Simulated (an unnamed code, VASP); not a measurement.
## Cross-check of BPO4 between VASP and the unnamed code

One calculation is typed for both programs; each brings its own data sets. How far apart do they land? The cell is taken from a series of runs on this material, whose earlier steps may have relaxed, scaled, displaced or heated it; both programs get it as it stands.

Main program and level: unnamed code; plane waves, with VASP 6.6.1 beside it; r2SCAN.

## 1. The starting structure

Symmetry: P3_121, No. 152, trigonal system. Conventional cell: a = 4.460 Å, b = 4.460 Å, c = 9.900 Å, α = 90.00°, β = 90.00°, γ = 120.00°. Nearest to B lie 4 O at 1.45 to 1.47 Å. P has 4 O at 1.51 to 1.53 Å nearest. Nearest to O lie 1 B at 1.47 Å and 1 P at 1.51 Å. Nearest to O lie 1 B at 1.45 Å and 1 P at 1.53 Å. Farther neighbours and most contacts between anions are not listed.

## 2. VASP: relaxation of cell and atoms, r2SCAN

The relaxed volume is the usual yardstick between codes: in a stiff, nearly cubic crystal its relative difference is about their pressure difference at one cell divided by the bulk modulus.

Lines of VASP's logs that name or quote its potential files are left out.

INCAR

```
SYSTEM = BPO4
PREC = Accurate
ENCUT = 660
EDIFF = 1E-07
NELM = 120
ISMEAR = 0
SIGMA = 0.02
LREAL = .FALSE.
ALGO = Normal
METAGGA = R2SCAN
LASPH = .TRUE.
NBANDS = 66
LORBIT = 11
LWAVE = .FALSE.
LCHARG = .FALSE.
ISIF = 3
IBRION = 2
NSW = 80
EDIFFG = -0.005
GGA_COMPAT = .FALSE.
NELMIN = 4
EFERMI = MIDGAP
LMIXTAU = .TRUE.
KPAR = 4
```

POSCAR

```
BPO4
1.0
    4.4605000000      0.0000000000      0.0000000000
   -2.2302500000      3.8629060000      0.0000000000
    0.0000000000      0.0000000000      9.9000000000
B P O
3 3 12
Direct
    0.4638000367      0.0000000143      0.3333333333
    0.0000000000      0.4638000510      0.6666666667
    0.5361999633      0.5361999776      0.0000000000
    0.4638999935      0.0000000143      0.8333333333
    0.0000000000      0.4639000078      0.1666666667
    0.5361000065      0.5361000208      0.5000000000
    0.4052000060      0.2820000527      0.8893900000
    0.7179999616      0.1231999819      0.2227233333
    0.8768000324      0.5948000083      0.5560566667
    0.2820000384      0.4052000203      0.1106100000
    0.1231999676      0.7179999759      0.7772766667
    0.5947999940      0.8768000467      0.4439433333
    0.4069000679      0.2715000450      0.3849000000
    0.7284999693      0.1354000515      0.7182333333
    0.8645999628      0.5930999464      0.0515666667
    0.2715000307      0.4069000822      0.6151000000
    0.1354000372      0.7284999836      0.2817666667
    0.5930999321      0.8645999771      0.9484333333
```

KPOINTS

```
Automatic mesh
0
Gamma
6 6 2
0 0 0
```

PAW data sets: B, P and O (PBE family, release 64).

Run with:

```bash
$ mpirun -np 4 vasp_std
```

Numbers of over 12 decimals in the logs are rounded to 6 here.

The program printed:

```text
[banner, memory and clock lines left out]
running    4 mpi-ranks, on    1 nodes
 distrk:  each k-point on    1 cores,    4 groups
 distr:  one band on    1 cores,    1 groups

 POSCAR found type information on POSCAR B P O
 POSCAR found :  3 types and      18 ions
|                                                                             |
|               ----> ADVICE to this user running VASP <----                  |
|                                                                             |
|     You have a (more or less) 'large supercell' and for larger cells it     |
|     might be more efficient to use real-space projection operators.         |
|     Therefore, try LREAL= Auto in the INCAR file.                           |
|     Mind: For very accurate calculation, you might also keep the            |
|     reciprocal projection scheme (i.e. LREAL=.FALSE.).                      |
|                                                                             |

|                                                                             |
|               ----> ADVICE to this user running VASP <----                  |
|                                                                             |
|     You enforced a specific xc type in the INCAR file but a different       |
|     [... a line on the potential file left out ...]
|     I HOPE YOU KNOW WHAT YOU ARE DOING!                                     |
|                                                                             |

 LDA part: xc-table for (None), standard interpolation
 POSCAR, INCAR and KPOINTS ok, starting setup
 FFT: planning ... GRIDC
 FFT: planning ... GRID_SOFT
 FFT: planning ... GRID
 WAVECAR not read
 entering main loop
       N       E                     dE             d eps       ncg     rms          rms(c)
DAV:   1     0.624127008253E+03    0.62413E+03   -0.62125E+04  1848   0.173E+03
DAV:   2    -0.167505493376E+03   -0.79163E+03   -0.76615E+03  2246   0.376E+02
DAV:   3    -0.208878266935E+03   -0.41373E+02   -0.41094E+02  2296   0.863E+01
DAV:   4    -0.209369339758E+03   -0.49107E+00   -0.48991E+00  2256   0.102E+01
DAV:   5    -0.209376540760E+03   -0.72010E-02   -0.71967E-02  2216   0.117E+00    0.439E+01
DAV:   6    -0.180422443817E+03    0.28954E+02   -0.28864E+01  2200   0.204E+01    0.246E+01
DAV:   7    -0.166382163431E+03    0.14040E+02   -0.63972E+00  2112   0.132E+01    0.502E+00
DAV:   8    -0.175001828885E+03   -0.86197E+01   -0.43067E+00  2030   0.968E+00    0.316E+00
DAV:   9    -0.163392307503E+03    0.11610E+02   -0.34091E+00  2038   0.757E+00    0.208E+00
DAV:  10    -0.164481753289E+03   -0.10894E+01   -0.50310E-01  1928   0.386E+00    0.134E+00
DAV:  11    -0.164540645013E+03   -0.58892E-01   -0.28008E-02  2280   0.713E-01    0.106E+00
DAV:  12    -0.164966029389E+03   -0.42538E+00   -0.34006E-02  1948   0.105E+00    0.772E-01
DAV:  13    -0.165373220795E+03   -0.40719E+00   -0.14268E-01  1952   0.219E+00    0.406E-01
DAV:  14    -0.165374089495E+03   -0.86870E-03   -0.10304E-02  2256   0.610E-01    0.824E-02
[...]
DAV:  21    -0.165380036135E+03   -0.42602E-04   -0.73558E-06  1988   0.185E-02    0.536E-02
DAV:  22    -0.165380041175E+03   -0.50398E-05   -0.11920E-05  1988   0.168E-02    0.744E-03
DAV:  23    -0.165380041567E+03   -0.39203E-06   -0.18098E-06  2224   0.760E-03    0.812E-03
DAV:  24    -0.165380047524E+03   -0.59577E-05   -0.28301E-06  1940   0.909E-03    0.291E-03
DAV:  25    -0.165380049296E+03   -0.17712E-05   -0.53633E-07  2230   0.336E-03    0.715E-03
DAV:  26    -0.165380051275E+03   -0.19796E-05   -0.59026E-07  1930   0.511E-03    0.292E-03
DAV:  27    -0.165380051435E+03   -0.16028E-06   -0.36771E-08  1544   0.139E-03    0.120E-03
DAV:  28    -0.165380051427E+03    0.79308E-08   -0.88448E-09  1152   0.660E-04
   1 F= -.16538005E+03 E0= -.16538005E+03  d E =-.165380E+03
[... from here on, the cycles between the ionic steps are left out ...]
  12 F= -.16539766E+03 E0= -.16539766E+03  d E =-.721044E-04
  13 F= -.16539768E+03 E0= -.16539768E+03  d E =-.953951E-04
  14 F= -.16539772E+03 E0= -.16539772E+03  d E =-.381684E-04
  15 F= -.16539772E+03 E0= -.16539772E+03  d E =-.387462E-04
  16 F= -.16539775E+03 E0= -.16539775E+03  d E =-.319868E-04
  17 F= -.16539776E+03 E0= -.16539776E+03  d E =-.378051E-04
  18 F= -.16539776E+03 E0= -.16539776E+03  d E =-.420778E-04
  19 F= -.16539777E+03 E0= -.16539777E+03  d E =-.645636E-05
  20 F= -.16539777E+03 E0= -.16539777E+03  d E =-.130287E-04
 curvature:  -0.46 expect dE=-0.115E-04 dE for cont linesearch -0.976E-08
 trial: gam= 0.23719 g(F)=  0.197E-04 g(S)=  0.523E-05 ort = 0.211E-05 (trialstep = 0.532E+00)
 search vector abs. value=  0.378E-04
 bond charge predicted
       N       E                     dE             d eps       ncg     rms          rms(c)
DAV:   1    -0.165397778977E+03   -0.61461E-05   -0.23548E-03  1852   0.221E-01    0.160E-02
DAV:   2    -0.165397781910E+03   -0.29321E-05   -0.54249E-05  2248   0.326E-02    0.818E-03
DAV:   3    -0.165397780747E+03    0.11625E-05   -0.13178E-06  2172   0.790E-03    0.449E-03
DAV:   4    -0.165397779896E+03    0.85149E-06   -0.23823E-06  1982   0.866E-03    0.797E-04
DAV:   5    -0.165397780768E+03   -0.87279E-06   -0.15062E-06  1898   0.822E-03    0.520E-04
DAV:   6    -0.165397781120E+03   -0.35123E-06   -0.20226E-07  1292   0.275E-03    0.445E-04
DAV:   7    -0.165397781135E+03   -0.14972E-07   -0.24864E-08  1264   0.909E-04
  21 F= -.16539778E+03 E0= -.16539778E+03  d E =-.823295E-05
 trial-energy change:   -0.000008  1 .order   -0.000008   -0.000014   -0.000002
 step:   0.5824(harm=  0.6013)  dis= 0.00017  next Energy=  -165.397781 (dE=-0.831E-05)
 reached required accuracy - stopping structural energy minimisation
```

Parts of OUTCAR (step 2):

```text
ion  position               nearest neighbor table
   1  0.464  0.000  0.333-  17 1.45  13 1.45   8 1.47  12 1.47
   2  0.000  0.464  0.667-  14 1.45  16 1.45  11 1.47   9 1.47
   3  0.536  0.536  0.000-  18 1.45  15 1.45   7 1.47  10 1.47
   4  0.464  0.000  0.833-  11 1.51   7 1.51  14 1.53  18 1.53
   5  0.000  0.464  0.167-   8 1.51  10 1.51  17 1.53  15 1.53
   6  0.536  0.536  0.500-  12 1.51   9 1.51  13 1.53  16 1.53
   7  0.405  0.282  0.889-   3 1.47   4 1.51
   8  0.718  0.123  0.223-   1 1.47   5 1.51
   9  0.877  0.595  0.556-   2 1.47   6 1.51
  10  0.282  0.405  0.111-   3 1.47   5 1.51
  11  0.123  0.718  0.777-   2 1.47   4 1.51
  12  0.595  0.877  0.444-   1 1.47   6 1.51
  13  0.407  0.272  0.385-   1 1.45   6 1.53
  14  0.728  0.135  0.718-   2 1.45   4 1.53
  15  0.865  0.593  0.052-   3 1.45   5 1.53
  16  0.272  0.407  0.615-   2 1.45   6 1.53
  17  0.135  0.728  0.282-   1 1.45   5 1.53
  18  0.593  0.865  0.948-   3 1.45   4 1.53

  LATTYP: Found a hexagonal cell.
 ALAT       =     4.4605000000
 C/A-ratio  =     2.2194821208

 Subroutine GETGRP returns: Found  6 space group operations
 (whereof  2 operations were pure point group operations)

The static configuration has the point symmetry C_2 .
 The point group associated with its full space group is D_3 .

 Found     14 irreducible k-points:

   k-points           NKPTS =     14   k-points in BZ     NKDIM =     14   number of bands    NBANDS=     66

   dimension x,y,z NGX =    40 NGY =   40 NGZ =   84
   dimension x,y,z NGXF=    80 NGYF=   80 NGZF=  168

   ENCUT  =  660.0 eV  48.51 Ry    6.96 a.u.   9.34  9.34 20.74*2*pi/ulx,y,z

   NELECT =      96.0000    total number of electrons

 k-points in reciprocal lattice and weights: Automatic mesh
   0.00000000  0.00000000  0.00000000       0.014
   0.16666667  0.00000000  0.00000000       0.083
   0.33333333  0.00000000  0.00000000       0.083
   0.50000000  0.00000000  0.00000000       0.042
   0.16666667  0.16666667  0.00000000       0.083
   0.33333333  0.16666667  0.00000000       0.167
   0.33333333  0.33333333  0.00000000       0.028
   0.00000000  0.00000000  0.50000000       0.014
   0.16666667  0.00000000  0.50000000       0.083
[...]
0.33333333  0.16666667  0.50000000       0.167
   0.33333333  0.33333333  0.50000000       0.028

 average (electrostatic) potential at core
       1 -31.7332       2 -31.7332       3 -31.7332       4 -90.1804       5 -90.1804
       6 -90.1804       7 -75.8400       8 -75.8400       9 -75.8400      10 -75.8400
      11 -75.8400      12 -75.8400      13 -75.8480      14 -75.8480      15 -75.8480
      16 -75.8480      17 -75.8480      18 -75.8480

 E-fermi :   5.7510

 k-point     1 :       0.0000    0.0000    0.0000
  band No.  band energies     occupation
    ...
     44       1.1763      2.00000
     45       1.1763      2.00000
     46       1.3177      2.00000
     47       1.3177      2.00000
     48       1.5511      2.00000
     49       9.8155      0.00000
     50      10.6306      0.00000
     51      11.1474      0.00000
     52      11.1474      0.00000
     53      11.8680      0.00000
    ...

 k-point     2 :       0.1667    0.0000    0.0000
  band No.  band energies     occupation
    ...
     44       1.0739      2.00000
     45       1.0961      2.00000
     46       1.3515      2.00000
     47       1.4048      2.00000
     48       1.5173      2.00000
     49      10.2730      0.00000
     50      10.8348      0.00000
     51      11.2220      0.00000
     52      11.2467      0.00000
     53      11.7199      0.00000
    ...

 k-point     3 :       0.3333    0.0000    0.0000
  band No.  band energies     occupation
    ...
     44       0.7827      2.00000
     45       0.9681      2.00000
     46       1.3542      2.00000
     47       1.5269      2.00000
     48       1.5509      2.00000
     49      11.1342      0.00000
     50      11.2866      0.00000
     51      11.4806      0.00000
     52      11.5113      0.00000
     53      11.8046      0.00000
    ...

  Total        0.0129654      0.0129654      0.0092399      0.0000000      0.0000000      0.0000000
  in kB        0.1209636      0.1209636      0.0862054      0.0000000      0.0000000      0.0000000
  external PRESSURE =       0.1093775 kB  Pullay stress =       0.0000000 kB

  energy-cutoff  :      660.00
  volume of cell :      171.73
      direct lattice vectors                 reciprocal lattice vectors
     4.468323254 -0.000000000  0.000000000     0.223797595  0.129209613  0.000000000
    -2.234161627  3.869681135 -0.000000000     0.000000000  0.258419225 -0.000000000
    -0.000000000  0.000000000  9.931683828    -0.000000000  0.000000000  0.100687861

 POSITION                                       TOTAL-FORCE (eV/Angst)
 -----------------------------------------------------------------------------------
      2.07992      0.00000      3.31056         0.000407      0.000000      0.000000
      3.42837      1.80126      6.62112        -0.000204      0.000353      0.000000
      1.19420      2.06842     -0.00000        -0.000204     -0.000353      0.000000
      2.07704      0.00000      8.27640        -0.000908      0.000000      0.000000
      3.42980      1.79877      1.65528         0.000454     -0.000786      0.000000
      1.19564      2.07091      4.96584         0.000454      0.000786      0.000000
      1.18088      1.09103      8.83998         0.003071     -0.001896     -0.002551
      2.93302      0.47716      2.21885         0.000106      0.003608     -0.002551
      2.58858      2.30149      5.52941        -0.003178     -0.001712     -0.002551
      0.35442      1.56819      1.09171        -0.003178      0.001712      0.002551
     -1.05328      2.77865      7.71283         0.003071      0.001896      0.002551
      0.69886      3.39252      4.40227         0.000106     -0.003608      0.002551
      1.21059      1.05128      3.82975         0.001319      0.002033     -0.000861
      2.95259      0.52276      7.14031        -0.002420      0.000125     -0.000861
      2.53930      2.29564      0.51919         0.001101     -0.002158     -0.000861
      0.30514      1.57404      6.10194         0.001101      0.002158      0.000861
     -1.02357      2.81840      2.79138         0.001319     -0.002033      0.000861
      0.71843      3.34692      9.41250        -0.002420     -0.000125      0.000861
 -----------------------------------------------------------------------------------
    total drift:                                0.000276     -0.000227     -0.000039

  FREE ENERGIE OF THE ION-ELECTRON SYSTEM (eV)
  ---------------------------------------------------
  free  energy   TOTEN  =      -165.3977811345 eV

  energy  without entropy=     -165.3977811345  energy(sigma->0) =     -165.39778113

 reached required accuracy - stopping structural energy minimisation

 total charge
# of ion       s       p       d       tot
------------------------------------------
    1        0.635   1.270   0.000   1.905
    2        0.635   1.270   0.000   1.905
    3        0.635   1.270   0.000   1.905
    4        0.883   1.509   0.000   2.393
    5        0.883   1.509   0.000   2.393
    6        0.883   1.509   0.000   2.393
    7        1.557   3.751   0.000   5.308
    8        1.557   3.751   0.000   5.308
    9        1.557   3.751   0.000   5.308
   10        1.557   3.751   0.000   5.308
   11        1.557   3.751   0.000   5.308
   12        1.557   3.751   0.000   5.308
   13        1.557   3.749   0.000   5.306
   14        1.557   3.749   0.000   5.306
   15        1.557   3.749   0.000   5.306
   16        1.557   3.749   0.000   5.306
   17        1.557   3.749   0.000   5.306
   18        1.557   3.749   0.000   5.306
--------------------------------------------------
tot         23.245  53.335   0.000  76.580

[... 3 further parts left out ...]
```

CONTCAR:

```
BPO4
   1.00000000000000
     4.4683232538424296   -0.0000000000000000    0.0000000000000000
    -2.2341616269212148    3.8696811349179883   -0.0000000000000000
    -0.0000000000000000    0.0000000000000000    9.9316838284759186
  B               P               O
     3     3    12
Direct
     0.4654801502024807    0.0000000142999994    0.3333333332999970
     0.9999999999992194    0.4654801645009194    0.6666666667000030
     0.5345198497982998    0.5345198640990794    0.0000000000000000
     0.4648369941704532    0.0000000142999994    0.8333333332999970
     0.9999999999988137    0.4648370084680802    0.1666666667000030
     0.5351630058307331    0.5351630201319185    0.5000000000000000
     0.4052508070361895    0.2819436347383981    0.8900782350066530
     0.7180563795607252    0.1233072008987480    0.2234115683066571
     0.8766928134030850    0.5947492072628521    0.5567449017066559
     0.2819436204402322    0.4052508213371465    0.1099217649933471
     0.1233071865977910    0.7180563938616009    0.7765884316933429
     0.5947491929619769    0.8766928277012508    0.4432550982933442
     0.4067623822279650    0.2716712584007933    0.3856090818479756
     0.7283287558983331    0.1350911524281927    0.7189424151479726
     0.8649088618737021    0.5932376320710191    0.0522757485479714
     0.2716712441026820    0.4067623965289865    0.6143909181520244
     0.1350911381271782    0.7283287701992128    0.2810575848520274
     0.5932376177701397    0.8649088761718061    0.9477242514520285
```

The run keeps the 6 symmetry operations of its start, so it cannot find a distortion of lower symmetry.

[end of part 1 of 2]

[Lines on the potential files, build, host, timing and source positions are cut from VASP's logs without a mark.]

[Logs are printed without paths, hosts, clocks, repeated set-up lines and the standing remarks that a program may print on its own settings, such as how far it seeks lower states.]

[Hosts, paths, dates, database ids (printed as entryN), source tags and the programs' standing remarks are cut or masked in the printed files.]

[VASP runs that did not converge can be left out without a line of their own.]
